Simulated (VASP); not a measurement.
**TiSb2: convergence with the speed settings and k-mesh**

A convergence test on TiSb2: the speed settings and k-mesh. The series runs use r2SCAN. The speed settings tried: KPAR = 1, NCORE = 1; KPAR = 1, NCORE = 2; KPAR = 1, NCORE = 8; KPAR = 2, NCORE = 1; KPAR = 2, NCORE = 4; KPAR = 8, NCORE = 1; LREAL = Auto; NSIM = 1; NSIM = 8; ALGO = Fast; ISYM = 0; PREC = Normal; LPLANE = .FALSE.. The k-mesh tried: 2 2 2; 3 3 3; 4 4 4; 5 5 5; 6 6 6; 8 8 8; 9 9 9. The start is a cell from a database of measured crystal structures.

Calculated with VASP 6.6.1; r2SCAN; plane waves and PAW (Ti_sv, Sb).

This is a report of a sequence of runs, with most program output left out.

### 1. Starting point

Symmetry: I4/mcm, No. 140, tetragonal system. Conventional cell: a = 6.660 Å, b = 6.660 Å, c = 5.818 Å, α = 90.00°, β = 90.00°, γ = 90.00°. Nearest to Ti lie 2 Ti at 2.91 Å and 8 Sb at 2.92 Å. Nearest to Sb lie 1 Sb at 2.85 Å and 4 Ti at 2.92 Å. Farther neighbours are not listed.

As a file:

```xyz
6
Lattice="-3.3300 3.3300 2.9090 3.3300 -3.3300 2.9090 3.3300 3.3300 -2.9090" Properties=species:S:1:pos:R:3 pbc="T T T"
Ti    0.0000    0.0000    1.4545
Ti    0.0000    0.0000    4.3635
Sb    1.0094    4.3394    0.0000
Sb    2.3206    1.0094    0.0000
Sb    2.3206   -1.0094    2.9090
Sb    1.0094    2.3206    2.9090
```

### 2. Speed settings: KPAR = 1, NCORE = 1

KPAR splits the ranks over k-points and NCORE shares a band among ranks; these and NSIM or LPLANE change the time, not the physics, while LREAL, PREC, ALGO and ISYM can move both. r2SCAN adds the kinetic-energy density, costs more than a GGA and is run with LASPH.

INCAR reads:

```
SYSTEM = TiSb2
PREC = Accurate
ENCUT = 400
EDIFF = 1E-06
NELM = 100
ISMEAR = -1
SIGMA = 0.05
LREAL = .FALSE.
ALGO = Normal
METAGGA = R2SCAN
LASPH = .TRUE.
NBANDS = 28
LORBIT = 11
LWAVE = .FALSE.
LCHARG = .FALSE.
KPAR = 1
NCORE = 1
ISIF = 2
```

POSCAR reads:

```
TiSb2
1.0
   -3.3300000000      3.3300000000      2.9090000000
    3.3300000000     -3.3300000000      2.9090000000
    3.3300000000      3.3300000000     -2.9090000000
Ti Sb
2 4
Direct
    0.2500000000      0.2500000000      0.0000000000
    0.7500000000      0.7500000000      0.0000000000
    0.6515600000      0.1515600000      0.8031200000
    0.1515600000      0.3484400000      0.5000000000
    0.3484400000      0.8484400000      0.1968800000
    0.8484400000      0.6515600000      0.5000000000
```

KPOINTS reads:

```
Automatic mesh
0
Gamma
5 5 5
0 0 0
```

The projector-augmented-wave data sets are Ti_sv and Sb (PBE family, release 64).

Command:

```bash
mpirun -np 8 vasp_std
```

Wall time 18 s (8 MPI ranks of Intel Xeon 6975P-C (Granite Rapids), shared host); peak memory 1.1 GiB; 1.9 min of CPU time.

The k-mesh is coarse for a metal. The PAW data sets were made with PBE, which is usual practice but a small mismatch for other functionals.

Numbers from this step:

```yaml
scf_cycles: 15
electrons: 44
bands: 32
irreducible_k_points: 18
symmetry_operations: 16
free_energy_toten: -131.2187 eV
energy_at_zero_smearing: -131.2146 eV
fermi_energy: 9.719 eV
pressure: 0.9315 GPa
metallic: yes
```

The series starts at -21.8691 eV an atom and 0.93 GPa, after 15 cycles in 18 s.

### 3. Speed settings: KPAR = 1, NCORE = 2

Edit INCAR of step 2 so:

```diff
@@ -16,3 +16,3 @@
 KPAR = 1
-NCORE = 1
+NCORE = 2
 ISIF = 2
```

POSCAR is that of step 2.

KPOINTS is that of step 2.

Command:

```bash
mpirun -np 8 vasp_std
```

It took 16 s on 8 MPI ranks; peak memory 0.98 GiB.

Against the first of the series the energy stays within 0.01 meV an atom and the pressure within 0.01 GPa, after 15 cycles in 16 s.

### 4. Speed settings: KPAR = 1, NCORE = 8

Edit INCAR of step 3 so:

```diff
@@ -16,3 +16,3 @@
 KPAR = 1
-NCORE = 2
+NCORE = 8
 ISIF = 2
```

POSCAR is that of step 3.

KPOINTS is that of step 3.

Command:

```bash
mpirun -np 8 vasp_std
```

It took 24 s on 8 MPI ranks; peak memory 0.93 GiB.

Against the first of the series the energy stays within 0.01 meV an atom and the pressure within 0.01 GPa, after 15 cycles in 24 s.

### 5. Speed settings: KPAR = 2, NCORE = 1

Edit INCAR of step 4 so:

```diff
@@ -15,4 +15,4 @@
 LCHARG = .FALSE.
-KPAR = 1
-NCORE = 8
+KPAR = 2
+NCORE = 1
 ISIF = 2
```

POSCAR is that of step 4.

KPOINTS is that of step 4.

Command:

```bash
mpirun -np 8 vasp_std
```

Wall time 22 s (8 MPI ranks); peak memory 1.2 GiB.

Against the first of the series the energy stays within 0.01 meV an atom and the pressure within 0.01 GPa, after 15 cycles in 22 s.

### 6. Speed settings: KPAR = 2, NCORE = 4

Edit INCAR of step 5 so:

```diff
@@ -16,3 +16,3 @@
 KPAR = 2
-NCORE = 1
+NCORE = 4
 ISIF = 2
```

POSCAR is that of step 5.

KPOINTS is that of step 5.

Command:

```bash
mpirun -np 8 vasp_std
```

Run time: 21 s. Hardware: 8 MPI ranks; peak memory 1.1 GiB.

Against the first of the series the energy stays within 0.01 meV an atom and the pressure within 0.01 GPa, after 15 cycles in 21 s.

### 7. Speed settings: KPAR = 8, NCORE = 1

Edit INCAR of step 6 so:

```diff
@@ -15,4 +15,4 @@
 LCHARG = .FALSE.
-KPAR = 2
-NCORE = 4
+KPAR = 8
+NCORE = 1
 ISIF = 2
```

POSCAR is that of step 6.

KPOINTS is that of step 6.

Command:

```bash
mpirun -np 8 vasp_std
```

It took 27 s on 8 MPI ranks; peak memory 1.9 GiB; 2.9 min of CPU time.

Against the first of the series the energy stays within 0.01 meV an atom and the pressure within 0.01 GPa, after 15 cycles in 27 s.

### 8. Speed settings: LREAL = Auto

Edit INCAR of step 7 so:

```diff
@@ -7,3 +7,3 @@
 SIGMA = 0.05
-LREAL = .FALSE.
+LREAL = Auto
 ALGO = Normal
@@ -16,3 +16,2 @@
 KPAR = 8
-NCORE = 1
 ISIF = 2
```

POSCAR is that of step 7.

KPOINTS is that of step 7.

Command:

```bash
mpirun -np 8 vasp_std
```

Elapsed: 28 s, on 8 MPI ranks; peak memory 1.8 GiB; 3.1 min of CPU time.

Against the first of the series the energy moves by -0.12 meV an atom and the pressure by -0.03 GPa, after 15 cycles in 28 s.

### 9. Speed settings: NSIM = 1

Edit INCAR of step 8 so:

```diff
@@ -7,3 +7,3 @@
 SIGMA = 0.05
-LREAL = Auto
+LREAL = .FALSE.
 ALGO = Normal
@@ -17 +17,2 @@
 ISIF = 2
+NSIM = 1
```

POSCAR is that of step 8.

KPOINTS is that of step 8.

Command:

```bash
mpirun -np 8 vasp_std
```

Wall time 23 s (8 MPI ranks); peak memory 1.8 GiB; 2.5 min of CPU time.

Against the first of the series the energy stays within 0.01 meV an atom; the pressure moves by -0.01 GPa, after 15 cycles in 23 s.

### 10. Speed settings: NSIM = 8

Edit INCAR of step 9 so:

```diff
@@ -17,2 +17,2 @@
 ISIF = 2
-NSIM = 1
+NSIM = 8
```

POSCAR is that of step 9.

KPOINTS is that of step 9.

Command:

```bash
mpirun -np 8 vasp_std
```

It took 26 s on 8 MPI ranks; peak memory 1.9 GiB; 2.8 min of CPU time.

Against the first of the series the energy stays within 0.01 meV an atom and the pressure within 0.01 GPa, after 16 cycles in 26 s.

### 11. Speed settings: ALGO = Fast

Edit INCAR of step 10 so:

```diff
@@ -8,3 +8,3 @@
 LREAL = .FALSE.
-ALGO = Normal
+ALGO = Fast
 METAGGA = R2SCAN
@@ -17,2 +17 @@
 ISIF = 2
-NSIM = 8
```

POSCAR is that of step 10.

KPOINTS is that of step 10.

Command:

```bash
mpirun -np 8 vasp_std
```

The job ended after 73 s (8 MPI ranks; peak memory 2 GiB; 8.1 min of CPU time).

Against the first of the series the energy stays within 0.01 meV an atom; the pressure moves by +0.02 GPa, after 39 cycles in 73 s.

### 12. Speed settings: ISYM = 0

Edit INCAR of step 11 so:

```diff
@@ -8,3 +8,3 @@
 LREAL = .FALSE.
-ALGO = Fast
+ALGO = Normal
 METAGGA = R2SCAN
@@ -17 +17,2 @@
 ISIF = 2
+ISYM = 0
```

POSCAR is that of step 11.

KPOINTS is that of step 11.

Command:

```bash
mpirun -np 8 vasp_std
```

Wall time 48 s (8 MPI ranks); peak memory 2.4 GiB.

Against the first of the series the energy stays within 0.01 meV an atom and the pressure within 0.01 GPa, after 15 cycles in 48 s.

### 13. Speed settings: PREC = Normal

Edit INCAR of step 12 so:

```diff
@@ -1,3 +1,3 @@
 SYSTEM = TiSb2
-PREC = Accurate
+PREC = Normal
 ENCUT = 400
@@ -17,2 +17 @@
 ISIF = 2
-ISYM = 0
```

POSCAR is that of step 12.

KPOINTS is that of step 12.

Command:

```bash
mpirun -np 8 vasp_std
```

It took 16 s on 8 MPI ranks; peak memory 1.4 GiB.

Against the first of the series the energy moves by +0.05 meV an atom while the pressure stays within 0.01 GPa, after 15 cycles in 16 s.

### 14. Speed settings: LPLANE off

Edit INCAR of step 13 so:

```diff
@@ -1,3 +1,3 @@
 SYSTEM = TiSb2
-PREC = Normal
+PREC = Accurate
 ENCUT = 400
@@ -17 +17,2 @@
 ISIF = 2
+LPLANE = .FALSE.
```

POSCAR is that of step 13.

KPOINTS is that of step 13.

Command:

```bash
mpirun -np 8 vasp_std
```

Wall time 25 s (8 MPI ranks); peak memory 1.9 GiB.

Against the first of the series the energy stays within 0.01 meV an atom and the pressure within 0.01 GPa, after 15 cycles in 25 s.

### 15. The speed settings series as a table

This step: convergence of r2SCAN results with the speed; plane waves and PAW (VASP 6.6.1).

Derived from the runs above.

Differences are taken from the run with PREC = Normal. Results of the series, by row:

| setting | status | energy less the reference (meV/atom) | pressure (GPa) | largest force difference (meV/Å) | SCF cycles | wall time (s) |
| --- | --- | --- | --- | --- | --- | --- |
| KPAR = 1, NCORE = 1 | converged | -0.05163 | 0.9315 | 0.387 | 15 | 17.8 |
| KPAR = 1, NCORE = 2 | converged | -0.05164 | 0.9309 | 0.367 | 15 | 16.4 |
| KPAR = 1, NCORE = 8 | converged | -0.05164 | 0.9309 | 0.367 | 15 | 24 |
| KPAR = 2, NCORE = 1 | converged | -0.05164 | 0.9309 | 0.367 | 15 | 22 |
| KPAR = 2, NCORE = 4 | converged | -0.05164 | 0.9309 | 0.367 | 15 | 21 |
| KPAR = 8, NCORE = 1 | converged | -0.05164 | 0.9309 | 0.367 | 15 | 27 |
| LREAL = Auto | converged | -0.1749 | 0.9028 | 1.502 | 15 | 28 |
| NSIM = 1 | converged | -0.05161 | 0.9253 | 0.418 | 15 | 23 |
| NSIM = 8 | converged | -0.05173 | 0.9316 | 0.321 | 16 | 26 |
| ALGO = Fast | converged | -0.0508 | 0.9498 | 0.369 | 39 | 73 |
| ISYM = 0 | converged | -0.04686 | 0.9269 | 0.488 | 15 | 48 |
| PREC = Normal | converged | 0 | 0.9295 | 0 | 15 | 15.6 |
| LPLANE = .FALSE. | converged | -0.05164 | 0.9309 | 0.367 | 15 | 25 |

### 16. K-mesh: 2 2 2

This step: r2SCAN; plane waves and PAW (Ti_sv, Sb) (VASP 6.6.1).

The sum over the zone converges with the mesh, fast for insulators and slowly for metals.

Edit INCAR of step 14 so:

```diff
@@ -15,4 +15,3 @@
 LCHARG = .FALSE.
-KPAR = 8
+NCORE = 8
 ISIF = 2
-LPLANE = .FALSE.
```

POSCAR is that of step 14.

KPOINTS reads:

```
Automatic mesh
0
Gamma
2 2 2
0 0 0
```

Command:

```bash
mpirun -np 8 vasp_std
```

The job ended after 10 s (8 MPI ranks; peak memory 0.91 GiB; 64 s of CPU time).

Numbers from this step:

```
irreducible k-points    : 4
free energy (TOTEN)     : -130.7659 eV
energy at zero smearing : -130.7478 eV
Fermi energy            : 10.12 eV
pressure                : 2.485 GPa
```

The series starts at -21.7913 eV an atom and 2.49 GPa, after 15 cycles in 10 s.

### 17. K-mesh: 3 3 3

Edit INCAR of step 16 so:

```diff
@@ -15,3 +15,4 @@
 LCHARG = .FALSE.
-NCORE = 8
+KPAR = 2
+NCORE = 4
 ISIF = 2
```

POSCAR is that of step 16.

KPOINTS reads:

```
Automatic mesh
0
Gamma
3 3 3
0 0 0
```

Command:

```bash
mpirun -np 8 vasp_std
```

Wall time 12 s (8 MPI ranks); peak memory 1.1 GiB.

Against the run before the energy moves by -69.78 meV an atom and the pressure by -1.61 GPa, after 15 cycles in 12 s.

### 18. K-mesh: 4 4 4

Edit INCAR of step 17 so:

```diff
@@ -15,4 +15,3 @@
 LCHARG = .FALSE.
-KPAR = 2
-NCORE = 4
+KPAR = 8
 ISIF = 2
```

POSCAR is that of step 17.

KPOINTS reads:

```
Automatic mesh
0
Gamma
4 4 4
0 0 0
```

Command:

```bash
mpirun -np 8 vasp_std
```

Wall time 21 s (8 MPI ranks); peak memory 1.8 GiB.

Against the run before the energy moves by -5.49 meV an atom and the pressure by +0.15 GPa, after 15 cycles in 21 s.

### 19. K-mesh: 5 5 5

INCAR is that of step 18.

POSCAR is that of step 18.

KPOINTS reads:

```
Automatic mesh
0
Gamma
5 5 5
0 0 0
```

Command:

```bash
mpirun -np 8 vasp_std
```

Elapsed: 26 s, on 8 MPI ranks; peak memory 1.9 GiB; 2.8 min of CPU time.

Against the run before the energy moves by -2.53 meV an atom and the pressure by -0.10 GPa, after 15 cycles in 26 s.

### 20. K-mesh: 6 6 6

INCAR is that of step 19.

POSCAR is that of step 19.

KPOINTS reads:

```
Automatic mesh
0
Gamma
6 6 6
0 0 0
```

Command:

```bash
mpirun -np 8 vasp_std
```

Run time: 33 s. Hardware: 8 MPI ranks; peak memory 2 GiB.

Against the run before the energy moves by +4.34 meV an atom and the pressure by +0.06 GPa, after 15 cycles in 33 s.

### 21. K-mesh: 8 8 8

INCAR is that of step 20.

POSCAR is that of step 20.

KPOINTS reads:

```
Automatic mesh
0
Gamma
8 8 8
0 0 0
```

Command:

```bash
mpirun -np 8 vasp_std
```

Run time: 49 s. Hardware: 8 MPI ranks; peak memory 2.3 GiB; 5.4 min of CPU time.

Against the run before the energy moves by -2.48 meV an atom and the pressure by -0.02 GPa, after 15 cycles in 49 s.

### 22. K-mesh: 9 9 9

INCAR is that of step 21.

POSCAR is that of step 21.

KPOINTS reads:

```
Automatic mesh
0
Gamma
9 9 9
0 0 0
```

Command:

```bash
mpirun -np 8 vasp_std
```

Elapsed: 65 s, on 8 MPI ranks; peak memory 2.5 GiB.

Against the run before the energy moves by +0.14 meV an atom and the pressure by -0.01 GPa, after 15 cycles in 65 s.

### 23. The k-mesh series as a table

This step: convergence of r2SCAN results with the mesh; plane waves and PAW (VASP 6.6.1).

This step runs nothing: it gathers the runs above.

Differences are taken from the run with 9 9 9. Results of the series, by row:

| setting | status | energy less the reference (meV/atom) | pressure (GPa) | largest force difference (meV/Å) | SCF cycles | wall time (s) |
| --- | --- | --- | --- | --- | --- | --- |
| 2 2 2 | converged | 75.81 | 2.485 | 6.5 | 15 | 10 |
| 3 3 3 | converged | 6.029 | 0.8782 | 55.44 | 15 | 12.2 |
| 4 4 4 | converged | 0.5369 | 1.032 | 28.15 | 15 | 21 |
| 5 5 5 | converged | -1.991 | 0.9309 | 2.131 | 15 | 26 |
| 6 6 6 | converged | 2.345 | 0.9938 | 0.52 | 15 | 33 |
| 8 8 8 | converged | -0.1357 | 0.9764 | 2.547 | 15 | 49 |
| 9 9 9 | converged | 0 | 0.9701 | 0 | 15 | 65 |

### 24. Summary of results

```yaml
fastest_of_the_speed_settings: PREC = Normal (16 s)
slowest_of_the_speed_settings: ALGO = Fast (73 s)
spread_of_the_pressure_over_the_speed_settings: 0.0469 GPa
spread_of_the_energy_over_the_speed_settings: 0.175 meV/atom
k_mesh_from_which_the_energy_stays_within_10_mev_atom_of_the_reference: 3 3 3
k_mesh_from_which_the_energy_stays_within_1_mev_atom_of_the_reference: 8 8 8
k_mesh_from_which_the_pressure_stays_within_0p2_gpa_of_the_reference: 3 3 3
spread_of_the_pressure_over_the_k_mesh: 1.61 GPa
spread_of_the_energy_over_the_k_mesh: 77.8 meV/atom
```

**Reading.** Among the speed settings, LREAL = Auto moves the energy most against PREC = Normal (-0.2 meV an atom, 1.5 meV/Å in forces), and LREAL = Auto the pressure (-0.03 GPa). No setting beats the 16 s of PREC = Normal by a fifth or more; the slowest converged run is ALGO = Fast, at 73 s. On a shared host such times are rough. From 8 8 8 on, the energy stays within 1 meV an atom of the reference, at 75 % of its time. The pressure holds within 0.2 GPa from 3 3 3 on. The energy swings above and below the reference, since the sum over k-points is not variational. A metal's Fermi surface slows this convergence. Differences are taken from the run with 9 9 9, which is itself not the exact limit. The run at 2 2 2 is over 30 meV an atom or 2 GPa off and describes the material poorly.

[Lines on the potential files, build, host, timing and source positions are cut from VASP's logs without a mark.]

[Logs are printed without paths, hosts, clocks, repeated set-up lines and the standing remarks that a program may print on its own settings, such as how far it seeks lower states.]

[Hosts, paths, dates, database ids (printed as entryN), source tags and the programs' standing remarks are cut or masked in the printed files.]

[A measured line is paired with the nearest computed mode of its activity, which favours agreement.]

[In band tables of VASP the shares of atoms and orbitals are scaled to a sum of 1 inside the atoms' spheres.]
